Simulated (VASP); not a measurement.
# Ba3PbO (R-3m) in VASP: notebook

Runs on Ba3PbO. Level: PBEsol. Tasks: single point.

All numbers are computed with VASP 6.6.1; they aren't measurements. Logs are shortened: lines on timing, memory, paths and dates and some standing lists are left out, and cuts for length are marked.

## (1) The cell of the first run

Symmetry: R-3m, No. 166, trigonal system. Conventional cell: a = 9.727 Å, b = 9.727 Å, c = 5.956 Å, α = 90.00°, β = 90.00°, γ = 120.00°. Ba (site symmetry 2/m) has 2 O at 2.98 Å and 4 Ba at 3.44 Å and 2 Pb at 3.44 Å within 3.9 Å. Pb (site symmetry -3m) has 2 O at 2.98 Å and 6 Ba at 3.44 Å within 3.9 Å. O (site symmetry -3m) has 2 Pb at 2.98 Å and 6 Ba at 2.98 Å within 3.9 Å.

## (2) Single point, PBEsol

File INCAR:

```
SYSTEM = Ba3PbO
PREC     = Accurate       ! precision mode
ENCUT    = 600            ! plane-wave cutoff, eV
EDIFF    = 1E-6           ! SCF threshold, eV
ISMEAR   = 0              ! smearing method
SIGMA    = 0.15           ! smearing width, eV
LREAL    = .FALSE.        ! projectors in reciprocal space
LASPH    = .TRUE.         ! aspherical terms in the spheres
NELM     = 120            ! most SCF steps
ALGO     = Normal         ! electronic algorithm
ISIF     = 2              ! what is computed and relaxed
LWAVE    = .FALSE.        ! write WAVECAR
LCHARG   = .FALSE.        ! write CHGCAR
GGA      = PS             ! functional
NBANDS   = 33             ! bands
GGA_COMPAT= .FALSE.
```

File KPOINTS:

```
regular mesh
0
G
  10 10 10
  0 0 0
```

File POSCAR:

```
Ba3PbO
1.0
    5.7315908428     -1.1463181686     -1.1463181686
   -1.1463181686      5.7315908428     -1.1463181686
   -1.1463181686     -1.1463181686      5.7315908428
Ba Pb O
3 1 1
Direct
    0.0000000000      0.5000000000      0.5000000000
    0.5000000000      0.0000000000      0.5000000000
    0.5000000000      0.5000000000      0.0000000000
    0.0000000000      0.0000000000      0.0000000000
    0.5000000000      0.5000000000      0.5000000000
```

Potentials or basis: VASP PAW PBE potentials, release 64 (Ba_sv, Pb_d, O).

The run is started by

```
$ cat potpaw_PBE.64/Ba_sv/POTCAR potpaw_PBE.64/Pb_d/POTCAR potpaw_PBE.64/O/POTCAR > POTCAR
$ mpirun -np 1 vasp_std > vasp.out
```

OUTCAR:

```text
SYSTEM = Ba3PbO
   PREC = Accurate
   ENCUT = 600
   EDIFF = 1E-6
   ISMEAR = 0
   LREAL = .FALSE.
   LASPH = .TRUE.
   NELM = 120
   ISIF = 2
   GGA = PS

 ion  position               nearest neighbor table
   1  0.000  0.500  0.500-   5 2.98   5 2.98   4 3.44   2 3.44   4 3.44   3 3.44   3 3.44   2 3.44

   2  0.500  0.000  0.500-   5 2.98   5 2.98   4 3.44   1 3.44   3 3.44   3 3.44   4 3.44   1 3.44

   3  0.500  0.500  0.000-   5 2.98   5 2.98   4 3.44   1 3.44   2 3.44   2 3.44   1 3.44   4 3.44

   4  0.000  0.000  0.000-   5 2.98   5 2.98   3 3.44   1 3.44   1 3.44   2 3.44   3 3.44   2 3.44

   5  0.500  0.500  0.500-   4 2.98   4 2.98   3 2.98   1 2.98   3 2.98   2 2.98   1 2.98   2 2.98

  LATTYP: Found a body centered cubic cell.
 ALAT       =     6.8779090114

  Lattice vectors:

 A1 = (   5.7315908428,  -1.1463181686,  -1.1463181686)
 A2 = (  -1.1463181686,   5.7315908428,  -1.1463181686)
 A3 = (  -1.1463181686,  -1.1463181686,   5.7315908428)

Analysis of symmetry for initial positions (statically):
=====================================================================
 Subroutine PRICEL returns:
 Original cell was already a primitive cell.

 Routine SETGRP: Setting up the symmetry group for a
 body centered cubic supercell.

 Subroutine GETGRP returns: Found 12 space group operations
 (whereof 12 operations were pure point group operations)
 out of a pool of 48 trial point group operations.

The static configuration has the point symmetry D_3d.

Analysis of symmetry for dynamics (positions and initial velocities):
=====================================================================
 Subroutine PRICEL returns:
 Original cell was already a primitive cell.

 Routine SETGRP: Setting up the symmetry group for a
 body centered cubic supercell.

 Subroutine GETGRP returns: Found 12 space group operations
 (whereof 12 operations were pure point group operations)
 out of a pool of 48 trial point group operations.

The dynamic configuration has the point symmetry D_3d.

 Subroutine INISYM returns: Found 12 space group operations
 (whereof 12 operations are pure point group operations),
 and found     1 'primitive' translations

----------------------------------------------------------------------------------------

                                     Primitive cell
[... 96 lines left out ...]
   NELM   =    120;   NELMIN=  2; NELMDL= -5     # of ELM steps
   EDIFF  = 0.1E-05   stopping-criterion for ELM
   LREAL  =      F    real-space projection
   EDIFFG = 0.1E-04   stopping-criterion for IOM
   NSW    =      0    number of steps for IOM
   IBRION =     -1    ionic relax: 0-MD 1-quasi-New 2-CG
   NFREE  =      0    steps in history (QN), initial steepest desc. (CG)
   ISIF   =      2    stress and relaxation
   ISYM   =      2    0-nonsym 1-usesym 2-fastsym
   POTIM  = 0.5000    time-step for ionic-motion
   TEBEG  =    0.0;   TEEND  =   0.0 temperature during run
   PSTRESS=    0.0 pullay stress
   NELECT =      50.0000    total number of electrons
   NUPDOWN=      -1.0000    fix difference up-down
   EMIN   =  10.00;   EMAX   =-10.00  energy-range for DOS
   EFERMI =   0.00;   METHOD = LEGACY
   ISMEAR =     0;   SIGMA  =   0.15  broadening in eV -4-tet -1-fermi 0-gaus
   EFERMI_NEDOS =   21; number of points for ismear=-14 and -15
   IALGO  =     38    algorithm
   IMIX   =      4    mixing-type and parameters
     AMIX     =   0.40;   BMIX     =  1.00
     AMIX_MAG =   1.60;   BMIX_MAG =  1.00
  volume/ion in A,a.u.               =      32.54       219.57
  Fermi-wavevector in a.u.,A,eV,Ry     =   1.104804  2.087776 16.607148  1.220591
  Thomas-Fermi vector in A             =   2.241282
   LORBIT       =      0    0 simple, 1 ext, 2 COOP (PROOUT), +10 PAW based schemes
   GGA     = PS    functional components
   LHFCALC =     F    Hartree Fock is set to
   AEXX    =    0.0000 exact exchange contribution
   IVDW    =     0    specifies the selected vdW correction
   LEPSILON=     F    determine dielectric tensor
   LRPA    =     F    only Hartree local field effects (RPA)
 non-spin polarized calculation
 Gauss-broadening in eV      SIGMA  =   0.15
  energy-cutoff  :      600.00
  volume of cell :      162.68
 maximum number of plane-waves:      5478
   NGX = 23   NGY = 23   NGZ = 23

 number of electron      50.0000000 magnetization

 Free energy of the ion-electron system (eV)
  ---------------------------------------------------
  ext. energy  EPLUGINS =         0.00000000
  ---------------------------------------------------
  free energy    TOTEN  =       -18.79152239 eV

  energy without entropy =      -18.73083798  energy(sigma->0) =      -18.76118018

 E-fermi :   3.9846     XC(G=0):  -9.3122

 val. band max:        3.9818864306   @ k =   0.1000  -0.1000   0.4000
 cond. band min:       3.9891894587   @ k =   0.3000  -0.1000   0.4000
 fundamental gap:      0.0073030281
 Fermi energy:         3.9846205487

 k-point     1 :       0.0000    0.0000    0.0000
  band No.  band energies     occupation
      1     -24.9808      2.00000
      2     -24.5755      2.00000
      3     -24.5755      2.00000
      4     -13.4162      2.00000
      5     -12.9687      2.00000
      6     -12.9687      2.00000
[... 853 lines left out ...]
     32       6.4354      0.00000
     33       6.7861      0.00000

 [... further k-points ...]

------------------------ aborting loop because EDIFF is reached ----------------------------------------

  FORCE on cell =-STRESS in cart. coord.  units (eV):
  Direction    XX          YY          ZZ          XY          YZ          ZX
  --------------------------------------------------------------------------------------
  -------------------------------------------------------------------------------------
  Total       -0.6397972     -0.6397972     -0.6397972      1.2637850      1.2637850      1.2637850
  in kB       -6.3010603     -6.3010603     -6.3010603     12.4464209     12.4464209     12.4464209
  external PRESSURE =      -6.3010603 kB  Pullay stress =       0.0000000 kB

 VOLUME and BASIS-vectors are now :
 -----------------------------------------------------------------------------
  energy-cutoff  :      600.00
  volume of cell :      162.68
      direct lattice vectors                 reciprocal lattice vectors
     5.731590843 -1.146318169 -1.146318169     0.193857367  0.048464342  0.048464342
    -1.146318169  5.731590843 -1.146318169     0.048464342  0.193857367  0.048464342
    -1.146318169 -1.146318169  5.731590843     0.048464342  0.048464342  0.193857367

 POSITION                                       TOTAL-FORCE (eV/Angst)
 -----------------------------------------------------------------------------------
     -1.14632      2.29264      2.29264         0.000000     -0.000000     -0.000000
      2.29264     -1.14632      2.29264         0.000000      0.000000     -0.000000
      2.29264      2.29264     -1.14632        -0.000000      0.000000      0.000000
      0.00000      0.00000      0.00000        -0.000000      0.000000      0.000000
      1.71948      1.71948      1.71948        -0.000000     -0.000000      0.000000
 -----------------------------------------------------------------------------------
    total drift:                                0.000000     -0.000000     -0.000000

  FREE ENERGIE OF THE ION-ELECTRON SYSTEM (eV)
  ---------------------------------------------------
  free  energy   TOTEN  =       -18.7915223888 eV

  energy  without entropy=      -18.7308379791  energy(sigma->0) =      -18.76118018
```

Wall time 9.2 min (1 thread of Oxide Virtual Turin-like, shared host); peak memory 0.8 GiB.

What came out:

* Free energy: -18.7915 eV
* Pressure: -0.6 GPa
* Band gap on the k mesh: zero (bands 25 and 26 overlap by 0.87 eV)

Levels at points of the mesh, in eV from the Fermi level:
```
           k point  band 23  band 24  band 25  band 26  band 27  band 28
(0.00, 0.00, 0.00)    -1.39    -1.39    -1.31    -0.08    -0.08     0.37
(0.50, 0.00, 0.00)    -1.99    -1.44    -0.20     0.17     0.73     0.78
(0.50, 0.00, 0.50)    -2.18    -1.29     0.05     0.57     0.74     1.70
(0.50, 0.50, 0.50)    -0.55    -0.55    -0.20    -0.20     0.19     0.52
```

Caveat: the PAW data sets were made with another functional, which shifts forces and pressure a little; spin-orbit coupling is left out, which moves the levels of the heavy elements.

## (3) Single point, PBEsol

File INCAR:

```
PREC = Accurate
ENCUT = 600
EDIFF = 1E-6
ISMEAR = 0
SIGMA = 0.15
LREAL = False
LASPH = True
NELM = 120
ALGO = Normal
ISIF = 2
LWAVE = False
LCHARG = False
GGA = PS
NBANDS = 33
GGA_COMPAT = False
```

File KPOINTS:

```
Automatic mesh
0
Gamma
  10 10 10
```

POSCAR: that of step 2 with these lines changed.

```diff
@@ -2,5 +2,5 @@
 1.0
-    5.7315908428     -1.1463181686     -1.1463181686
-   -1.1463181686      5.7315908428     -1.1463181686
-   -1.1463181686     -1.1463181686      5.7315908428
+    5.7770815618      1.4442703904      1.4442703904
+    1.4442703904      5.7770815618      1.4442703904
+    1.4442703904      1.4442703904      5.7770815618
 Ba Pb O
```

Potentials or basis: VASP PAW PBE potentials, release 64 (Ba_sv, Pb_d, O).

The run is started by

```
$ cat potpaw_PBE.64/Ba_sv/POTCAR potpaw_PBE.64/Pb_d/POTCAR potpaw_PBE.64/O/POTCAR > POTCAR
$ mpirun -np 1 vasp_std > vasp.out
```

Run time: 11 min. Hardware: 1 thread of Oxide Virtual Turin-like, shared host; peak memory 0.84 GiB.

The run converged. Its results:

- Free energy: -13.6662 eV
- Pressure: 11.8 GPa
- Band gap on the k mesh: zero (bands 25 and 26 overlap by 0.38 eV)

Stress tensor (GPa, compression positive):
```
 11.83 -13.63 -13.63
-13.63  11.83 -13.63
-13.63 -13.63  11.83
```

Levels at points of the mesh, in eV from the Fermi level:
```
           k point  band 22  band 23  band 24  band 25  band 26  band 27  band 28  band 29
(0.00, 0.00, 0.00)    -1.14    -1.14    -0.70     0.06     0.06     0.34     0.63     0.63
(0.50, 0.00, 0.00)    -1.47    -1.33    -1.23    -0.01     0.18     1.03     1.44     2.16
(0.50, 0.50, 0.50)    -1.73    -1.15    -0.62     0.14     0.14     0.64     1.63     1.63
(0.50, 0.50, 0.00)    -1.81    -1.63    -0.49    -0.01     0.11     0.95     2.18     2.54
```

Caveat: the cell stands under pressure; the PAW data sets were made with another functional, which shifts forces and pressure a little; spin-orbit coupling is left out, which moves the levels of the heavy elements.
